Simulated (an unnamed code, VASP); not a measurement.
# CSeS: VASP beside the unnamed code

One calculation is typed for both programs; each brings its own data sets. How far apart do they land? The cell is taken from a series of runs on this material, whose earlier steps may have relaxed, scaled, displaced or heated it; both programs get it as it stands. Other levels of theory on this material are compared in a session of their own.

Main program and level: unnamed code; plane waves, with VASP 6.6.1 beside it; LDA.

The structure was built from a prototype and need not be the compound's stable phase.

### Step 1. The starting structure

It takes space group Cmc2_1 (No. 36, orthorhombic). Conventional cell: a = 7.215 Å, b = 6.333 Å, c = 10.136 Å, α = 90.00°, β = 90.00°, γ = 90.00°. Nearest to Se lie 1 C at 1.71 Å. Nearest to S lie 1 C at 1.56 Å. Nearest to C lie 1 S at 1.56 Å and 1 Se at 1.71 Å. As first built, before any earlier steps moved the atoms or strained the cell (in the runner's words): half of the S replaced by Se in the Cmce structure of CS2. Farther neighbours and most contacts between anions are not listed.

### Step 2. VASP: single point, LDA

A single point takes one fixed geometry, so differences don't come from the geometry; what else differs is listed under the comparison.

Lines of VASP's logs that name or quote its potential files are left out.

INCAR

```
SYSTEM = CSeS
PREC = Accurate
ENCUT = 520
EDIFF = 1E-06
NELM = 120
ISMEAR = 0
SIGMA = 0.01
LREAL = .FALSE.
ALGO = Normal
GGA = PW92
NBANDS = 22
LORBIT = 11
LWAVE = .FALSE.
LCHARG = .FALSE.
ISIF = 2
LASPH = .TRUE.
GGA_COMPAT = .FALSE.
EFERMI = MIDGAP
KPAR = 2
```

POSCAR

```
CSeS
1.0
    3.6073808748     -3.1663468730      0.0000000000
    3.6073808748      3.1663468730      0.0000000000
    0.0000000000      0.0000000000     10.1355209620
Se S C
2 2 2
Direct
    0.1738071974      0.8261928026      0.3735269694
    0.3261928026      0.6738071974      0.8735269694
    0.8468921414      0.1531078586      0.6227803012
    0.6531078586      0.3468921414      0.1227803012
    0.4969696847      0.5030303153      0.0036927293
    0.0030303153      0.9969696847      0.5036927293
```

KPOINTS

```
Automatic mesh
0
Gamma
5 5 3
0 0 0
```

Potentials, in the order of the species: Se, S and C (LDA family, release 64).

Command:

```bash
$ mpirun -np 2 vasp_std
```

Numbers of over 12 decimals in the logs are rounded to 6 here.

The log of the run:

```text
[banner, memory and clock lines left out]
running    2 mpi-ranks, on    1 nodes
 distrk:  each k-point on    1 cores,    2 groups
 distr:  one band on    1 cores,    1 groups

 POSCAR found type information on POSCAR SeS C
 POSCAR found :  3 types and       6 ions
|                                                                             |
|               ----> ADVICE to this user running VASP <----                  |
|                                                                             |
|     You enforced a specific xc type in the INCAR file but a different       |
|     [... a line on the potential file left out ...]
|     I HOPE YOU KNOW WHAT YOU ARE DOING!                                     |
|                                                                             |

 LDA part: xc-table for (Slater(with rela. corr.)+PW92), standard interpolation
 POSCAR, INCAR and KPOINTS ok, starting setup
 FFT: planning ... GRIDC
 FFT: planning ... GRID_SOFT
 FFT: planning ... GRID
 WAVECAR not read
 entering main loop
       N       E                     dE             d eps       ncg     rms          rms(c)
DAV:   1     0.196333054656E+03    0.19633E+03   -0.12157E+04   792   0.115E+03
DAV:   2    -0.125857771923E+02   -0.20892E+03   -0.20286E+03  1158   0.207E+02
DAV:   3    -0.351694028744E+02   -0.22584E+02   -0.22355E+02   984   0.774E+01
DAV:   4    -0.357634145835E+02   -0.59401E+00   -0.59200E+00   990   0.151E+01
DAV:   5    -0.357790138209E+02   -0.15599E-01   -0.15595E-01  1070   0.215E+00    0.226E+01
DAV:   6    -0.337888678788E+02    0.19901E+01   -0.67062E+00   804   0.161E+01    0.898E+00
DAV:   7    -0.335877377731E+02    0.20113E+00   -0.13463E+00   942   0.742E+00    0.699E+00
DAV:   8    -0.335679429242E+02    0.19795E-01   -0.27406E-01   978   0.282E+00    0.937E-01
DAV:   9    -0.335454291832E+02    0.22514E-01   -0.58217E-02  1038   0.142E+00    0.115E+00
DAV:  10    -0.335458114758E+02   -0.38229E-03   -0.70407E-03   936   0.491E-01    0.792E-01
DAV:  11    -0.335449085522E+02    0.90292E-03   -0.28047E-03   936   0.283E-01    0.686E-01
DAV:  12    -0.335449355090E+02   -0.26957E-04   -0.11190E-03   948   0.193E-01    0.220E-01
DAV:  13    -0.335449421786E+02   -0.66696E-05   -0.46916E-05   984   0.395E-02    0.151E-01
DAV:  14    -0.335449141292E+02    0.28049E-04   -0.26006E-05   888   0.283E-02    0.102E-01
DAV:  15    -0.335449059827E+02    0.81466E-05   -0.20931E-05   942   0.246E-02    0.526E-02
DAV:  16    -0.335449073003E+02   -0.13176E-05   -0.11874E-06   522   0.676E-03    0.474E-02
DAV:  17    -0.335449066727E+02    0.62760E-06   -0.16513E-07   474   0.294E-03
   1 F= -.33544907E+02 E0= -.33544907E+02  d E =0.000000E+00
```

Hardware: 2 MPI ranks of Intel Xeon 6975P-C (Granite Rapids), shared host.

Parts of OUTCAR (step 2):

```text
ion  position               nearest neighbor table
   1  0.174  0.826  0.374-   6 1.71
   2  0.326  0.674  0.874-   5 1.71
   3  0.847  0.153  0.623-   6 1.56
   4  0.653  0.347  0.123-   5 1.56
   5  0.497  0.503  0.004-   4 1.56   2 1.71
   6  0.003  0.997  0.504-   3 1.56   1 1.71

  LATTYP: Found a base centered orthorhombic cell.
 ALAT       =     6.3326937460
 B/A-ratio  =     1.1392879616
 C/A-ratio  =     1.6005070462

 Subroutine GETGRP returns: Found  4 space group operations
 (whereof  2 operations were pure point group operations)

The static configuration has the point symmetry C_1h.
 The point group associated with its full space group is C_2v.

 Found     18 irreducible k-points:

   k-points           NKPTS =     18   k-points in BZ     NKDIM =     18   number of bands    NBANDS=     22

   dimension x,y,z NGX =    36 NGY =   36 NGZ =   80
   dimension x,y,z NGXF=    72 NGYF=   72 NGZF=  160

   ENCUT  =  520.0 eV  38.22 Ry    6.18 a.u.   8.92  8.92 18.85*2*pi/ulx,y,z

   NELECT =      32.0000    total number of electrons

 k-points in reciprocal lattice and weights: Automatic mesh
   0.00000000  0.00000000  0.00000000       0.013
   0.20000000 -0.00000000  0.00000000       0.053
   0.40000000  0.00000000  0.00000000       0.053
   0.20000000  0.20000000  0.00000000       0.027
   0.40000000  0.20000000  0.00000000       0.053
  -0.40000000  0.20000000  0.00000000       0.053
  -0.20000000  0.20000000  0.00000000       0.027
   0.40000000  0.40000000  0.00000000       0.027
  -0.40000000  0.40000000  0.00000000       0.027
[...]
0.40000000  0.40000000  0.33333333       0.053
  -0.40000000  0.40000000  0.33333333       0.053

 average (electrostatic) potential at core
       1 -65.5382       2 -65.5382       3 -93.5063       4 -93.5063       5 -61.6160
       6 -61.6160

 E-fermi :  -0.7871

 k-point     1 :       0.0000    0.0000    0.0000
  band No.  band energies     occupation
    ...
     12      -4.9329      2.00000
     13      -2.7324      2.00000
     14      -2.5872      2.00000
     15      -2.4749      2.00000
     16      -2.3108      2.00000
     17       0.7781      0.00000
     18       0.7822      0.00000
     19       1.2572      0.00000
     20       1.3580      0.00000
     21       2.1461      0.00000
    ...

 k-point     2 :       0.2000   -0.0000    0.0000
  band No.  band energies     occupation
    ...
     12      -4.9874      2.00000
     13      -2.6368      2.00000
     14      -2.5873      2.00000
     15      -2.4426      2.00000
     16      -2.3524      2.00000
     17       0.7895      0.00000
     18       0.8264      0.00000
     19       1.1324      0.00000
     20       1.2470      0.00000
     21       2.7510      0.00000
    ...

 k-point     3 :       0.4000    0.0000    0.0000
  band No.  band energies     occupation
    ...
     12      -5.0125      2.00000
     13      -2.5813      2.00000
     14      -2.4997      2.00000
     15      -2.4821      2.00000
     16      -2.3938      2.00000
     17       0.8811      0.00000
     18       0.9480      0.00000
     19       1.0302      0.00000
     20       1.0783      0.00000
     21       3.6093      0.00000
    ...

  Total       -1.1836753     -2.8038448     -3.6215788      0.0000000      0.0000000      0.0000000
  in kB       -8.1906165    -19.4016196    -25.0600514      0.0000000      0.0000000      0.0000000
  external PRESSURE =     -17.5507625 kB  Pullay stress =       0.0000000 kB

  energy-cutoff  :      520.00
  volume of cell :      231.54
      direct lattice vectors                 reciprocal lattice vectors
     3.607380875 -3.166346873  0.000000000     0.138604716 -0.157910684  0.000000000
     3.607380875  3.166346873  0.000000000     0.138604716  0.157910684  0.000000000
     0.000000000  0.000000000 10.135520962     0.000000000  0.000000000  0.098662911

 POSITION                                       TOTAL-FORCE (eV/Angst)
 -----------------------------------------------------------------------------------
      3.60738      2.06568      3.78589         0.000000      0.285971      0.329948
      3.60738      1.10067      8.85365         0.000000     -0.285971      0.329948
      3.60738     -2.19676      6.31220         0.000000     -0.511024     -0.585416
      3.60738     -0.96959      1.24444         0.000000      0.511024     -0.585416
      3.60738      0.01919      0.03743         0.000000     -0.203713      0.255468
      3.60738      3.14716      5.10519         0.000000      0.203713      0.255468
 -----------------------------------------------------------------------------------
    total drift:                                0.000000     -0.000000     -0.000433

  FREE ENERGIE OF THE ION-ELECTRON SYSTEM (eV)
  ---------------------------------------------------
  free  energy   TOTEN  =       -33.5449066727 eV

  energy  without entropy=      -33.5449066727  energy(sigma->0) =      -33.54490667

 total charge
# of ion       s       p       d       tot
------------------------------------------
    1        1.479   2.350   0.078   3.907
    2        1.479   2.350   0.078   3.907
    3        1.360   2.380   0.000   3.740
    4        1.360   2.380   0.000   3.740
    5        0.887   1.532   0.000   2.418
    6        0.887   1.532   0.000   2.418
--------------------------------------------------
tot          7.452  12.522   0.155  20.129

[... 3 further parts left out ...]
```

The run ends at a pressure of -1.76 GPa, with forces up to 0.78 eV/Å.

### Step 3. The unnamed code: single point, LDA

The unnamed code runs on its default PAW (the set named soft_2) files.

The same cell, functional (in two slightly different forms) and mesh now go to the unnamed code, which takes its cutoff from its data sets.

input.yaml

```yaml
crystal:
  lattice:
    - [3.6073808748, -3.166346873, 0.0]
    - [3.6073808748, 3.166346873, 0.0]
    - [0.0, 0.0, 10.135520962]
  atoms:
    - { symbol: Se, position: [0.1738071974, 0.8261928026, 0.3735269694] }
    - { symbol: Se, position: [0.3261928026, 0.6738071974, 0.8735269694] }
    - { symbol: S, position: [0.8468921414, 0.1531078586, 0.6227803012] }
    - { symbol: S, position: [0.6531078586, 0.3468921414, 0.1227803012] }
    - { symbol: C, position: [0.4969696847, 0.5030303153, 0.0036927293] }
    - { symbol: C, position: [0.0030303153, -0.0030303153, 0.5036927293] }
kpoints:
  mp_grid: { grid: [5, 5, 3] }
scf:
  occupations: { method: fixed }
hamiltonian:
  xc: lda
  pseudopotentials: { kind: paw }
output:
  optics:
    e_range: [0, 30]
    de: 0.05
    sigma: 0.1
    nscf_kmesh: { grid: [5, 5, 3] }
    bands: auto
```

Command:

```bash
$ dft run input.yaml --threads 2 --pin off --max-ram 5120MiB --backend cpu --events-out ev --progress --plain --runs-dir out
```

The log of the run:

```text
Engine: dft, aarch64-unknown-linux-gnu
Pseudopotentials: kind: paw
Pseudopotential: Se, paw, valence charge 16, recommended cutoff 420 eV (normal), Se.paw
Pseudopotential: S, paw, valence charge 6, recommended cutoff 420 eV (normal), S.paw
Pseudopotential: C, paw, valence charge 4, recommended cutoff 420 eV (normal), C.paw
Functional definition: SPW92
  exchange = slater_x
  correlation = pw_c
Crystal: 6 atoms, lattice volume = 231.540 Å³
Basis set: ecut = 420 eV, 4463 PW (Γ)
Bands: 32, of which v1, the nominal top of the filled ones, is band 26 counted from 1 (25 counted from 0)
Symmetry: 4 space group operations
Space group: Cmc21 (ITA 36), of the structure as read, at distance tolerance 6.1e-5 Å
k-points: 18 of 75 (time reversal used)
Non-local potential: Se, projectors of the file, l = 0: 2, l = 1: 2, l = 2: 3, l = 3: 1
Non-local potential: S, projectors of the file, l = 0: 2, l = 1: 2, l = 2: 2
Non-local potential: C, projectors of the file, l = 0: 2, l = 1: 2, l = 2: 1
PAW form: soft (Blöchl's): semilocal exchange-correlation on the pseudo side does not see the compensation charge
PAW frozen core: Se, regenerated for the run's functional, and the local potential with it (the file was generated under x = pbe(κ = 0.804, μ = 0.219515), c = pbe(β = 0.066725))
PAW frozen core: S, regenerated for the run's functional, and the local potential with it (the file was generated under x = pbe(κ = 0.804, μ = 0.219515), c = pbe(β = 0.066725))
PAW frozen core: C, regenerated for the run's functional, and the local potential with it (the file was generated under x = pbe(κ = 0.804, μ = 0.219515), c = pbe(β = 0.066725))
PAW one-centre angular grid: Se, 590 points (default); XC on 64 Gauss nodes
PAW one-centre angular grid: S, 110 points (default); XC on 64 Gauss nodes
PAW one-centre angular grid: C, 110 points (default); XC on 64 Gauss nodes
Initial density: superposition of atomic densities (neutral atoms: chi_scale 0, normalization atom), corrected by the library's trained network
Initial wavefunctions: pseudopotential atomic-orbital guess
Functional: x = slater, c = lda
SCF iter   1: F=—  HF=-12987.063535 eV  |F-HF|=—  |Δ(HF+E_count)|=         —  Δρ=5.10e-3  dr2=7.11e-2  ethr=1.77e-3  ⟨swp⟩=5.0  Hψ=2194  notcnv=0  defer=65
preconditioner: auto → Resta (q_TF=auto, 2.127 Å⁻¹)  ε∞=3.1  [insulator: Δε(μ)=2.946 eV  Ē_g=9.589 eV  n_scr=38 (ndim 8)  ℏωp=13.8 eV  f_vac=0.306  ε∞_Penn≈3.1]
SCF iter   2: F=—  HF=-12987.051694 eV  |F-HF|=—  |Δ(HF+E_count)|=   1.18e-2  Δρ=2.47e-3  dr2=1.46e-2  ethr=1.37e-4  ⟨swp⟩=2.9  Hψ=1036  notcnv=0  defer=71
SCF iter   3: F=—  HF=-12987.049583 eV  |F-HF|=—  |Δ(HF+E_count)|=   2.11e-3  Δρ=1.28e-3  dr2=2.74e-3  ethr=2.81e-5  ⟨swp⟩=2.0  Hψ=796  notcnv=0  defer=71
SCF iter   4: F=—  HF=-12987.049574 eV  |F-HF|=—  |Δ(HF+E_count)|=   9.26e-6  Δρ=2.73e-4  dr2=2.42e-4  ethr=5.27e-6  ⟨swp⟩=1.1  Hψ=543  notcnv=0  defer=71
SCF iter   5: F=—  HF=-12987.049635 eV  |F-HF|=—  |Δ(HF+E_count)|=   6.04e-5  Δρ=7.32e-5  dr2=1.77e-5  ethr=4.65e-7  ⟨swp⟩=3.0  Hψ=1109  notcnv=0  defer=35
SCF iter   6: F=—  HF=-12987.049646 eV  |F-HF|=—  |Δ(HF+E_count)|=   1.14e-5  Δρ=1.99e-5  dr2=1.52e-6  ethr=3.41e-8  ⟨swp⟩=3.0  Hψ=1009  notcnv=0  defer=35
SCF iter   7: F=—  HF=-12987.049731 eV  |F-HF|=—  |Δ(HF+E_count)|=   8.53e-5  Δρ=7.74e-6  dr2=2.81e-7  ethr=2.93e-9  ⟨swp⟩=2.0  Hψ=757  notcnv=0  defer=35
SCF iter   8: F=—  HF=-12987.049731 eV  |F-HF|=—  |Δ(HF+E_count)|=   7.99e-8  Δρ=3.88e-6  dr2=7.89e-8  ethr=5.41e-10  ⟨swp⟩=2.0  Hψ=793  notcnv=0  defer=35
SCF iter   9: F=—  HF=-12987.049731 eV  |F-HF|=—  |Δ(HF+E_count)|=   1.98e-9  Δρ=9.54e-7  dr2=5.14e-9  ethr=1.52e-10  ⟨swp⟩=2.9  Hψ=1043  notcnv=0  defer=35
SCF iter  10: F=—  HF=-12987.049731 eV  |F-HF|=—  |Δ(HF+E_count)|=   3.95e-9  Δρ=2.39e-7  dr2=3.43e-10  ethr=9.89e-12  ⟨swp⟩=2.0  Hψ=709  notcnv=0  defer=35
SCF iter  11: F=—  HF=-12987.049731 eV  |F-HF|=—  |Δ(HF+E_count)|=  2.91e-10  Δρ=7.97e-8  dr2=1.54e-11  ethr=1.00e-12  ⟨swp⟩=2.8  Hψ=826  notcnv=0  defer=35
SCF iter  12: F=-12987.049731 eV  HF=-12987.049731 eV  |F-HF|=3.64e-12  |Δ(HF+E_count)|=  1.82e-12  Δρ=1.72e-8  dr2=1.24e-12  ethr=1.00e-12  ⟨swp⟩=10.4  Hψ=1967  notcnv=0
SCF 1 converged in 12 iterations: F = -12987.049731 eV  dr2 = 1.24e-12
  greatest PAW one-centre occupation: 1.000 electrons in one spin orbital (limit 2), on the Se atom at site 1 (counted from 0), in its partial waves of l = 2
NSCF: frozen V_eff on 18 k-points
NSCF: frozen V_eff on 1 k-points
[...]
output.optics: what the bands over the 149 summed would add to eps1, eps2 and the energy-loss function is held between a lower and an upper bound (8 Lanczos steps). eps1, eps2 and their loss function (loss_summed_bands) are given on every row as the summed bands alone make them. Along an axis, on a row where the two bounds hold the loss function to about 1 % of the greater of itself and 0.5 % of |1/eps|, its cell (loss_completed) is given, with the completed eps1 and eps2 that it is formed of (a cell that is left empty reads nan in the table and null in the record). The two bounds hold it so along every axis on all 601 rows up to 30.000 eV. [rest of the remark cut]
SCF converged after 12 iterations
Free energy (F): -12987.049731 eV
Harris-Foulkes:  -12987.049731 eV  (|F-HF|=3.64e-12)
Internal energy: -12987.049731 eV  (E = F + TS)
E sigma→0 (E₀):  -12987.049731 eV
Fermi energy:    -0.940299 eV
--- Per-component energies (eV) ---
  E_band       = -1159.744034
  E_kinetic    = 614.512649
  E_local      = -7814.396133  (includes V_loc(G=0)·N_el)
  E_nonlocal   = -1059.479904
  E_hartree    = 3587.512809
  E_xc         = -483.885641
  E_vxc        = -476.334975  (∫ρ·V_xc dr)
  E_paw        = -4974.860882  (= ΣΔE_a)
  E_vpaw       = 400.929950  (= ΣTr[D̂ρ^β])
  E_aug_tail   = -0.001226  (compensation charges beyond the density's cutoff)
  E_ewald      = -2861.318188
  E_core_change = 4.866785  (= ΣΔE_core)
  E_smearing   = -0.000000  (= −TS)
  E_closure    = -0.000000  (closes the sum)
  Σ components = -12987.049731   (vs F -12987.049731, Δ=0.00e0)
--- Band table (eV; the first three rows and the last of 18) ---
  k-point 0: bands = [... 22 lower, -1.4393, -1.2937, -1.1819, -1.0178, 2.0632, 2.0675, 2.5414, 2.6411, ... 2 higher]
  k-point 1: bands = [... 22 lower, -1.3714, -1.2418, -1.2288, -1.0913, 2.1792, 2.1875, 2.4238, 2.4710, ... 2 higher]
  k-point 2: bands = [... 22 lower, -1.3439, -1.2940, -1.1497, -1.0595, 2.0742, 2.1112, 2.4152, 2.5305, ... 2 higher]
  k-point 17: bands = [... 22 lower, -1.4252, -1.4074, -1.1888, -1.1130, 2.1644, 2.1657, 2.5092, 2.5962, ... 2 higher]
```

Wall time 2.4 min (2 threads of Arm Neoverse V2, shared host).

### Step 4. Differences

Known differences besides the potentials themselves: fixed occupations in the unnamed code, narrow Gaussian smearing in VASP; the data sets hold 52 valence electrons in the unnamed code (on its default PAW (the set named soft_2) files) and 32 in VASP; the cutoff is 420 eV in the unnamed code and 520 eV in VASP; VASP's log shows a relativistic correction to its local exchange, the unnamed code's none. Total energies have different zeros and are not compared.

Both answers:

```tsv
quantity	unnamed code	VASP	difference
gap on the k mesh (eV)	2.882	2.891	-0.009
```

A gap on the mesh is an upper bound, since the band edges may lie between its points.

### Step 5. Summary of results

```yaml
difference_in_gap_on_the_k_mesh_single_point_lda: -0.0086 eV
```

In words: The difference in gap on the k mesh is -0.0086 eV (single point, LDA), within the 0.08 eV picked in this series as the mark of a large difference. The data sets hold unlike numbers of valence electrons (52 in the unnamed code and 32 in VASP), so part of the differences may come from the potentials. 3 further pairs of this series are not shown here. Such differences can come from data sets, numerical settings and the points named under the comparisons, not from the functional's error against experiment.

[Lines on the potential files, build, host, timing and source positions are cut from VASP's logs without a mark.]

[Logs are printed without paths, hosts, clocks, repeated set-up lines and the standing remarks that a program may print on its own settings, such as how far it seeks lower states.]

[Hosts, paths, dates, database ids (printed as entryN), source tags and the programs' standing remarks are cut or masked in the printed files.]

[VASP runs that did not converge can be left out without a line of their own.]
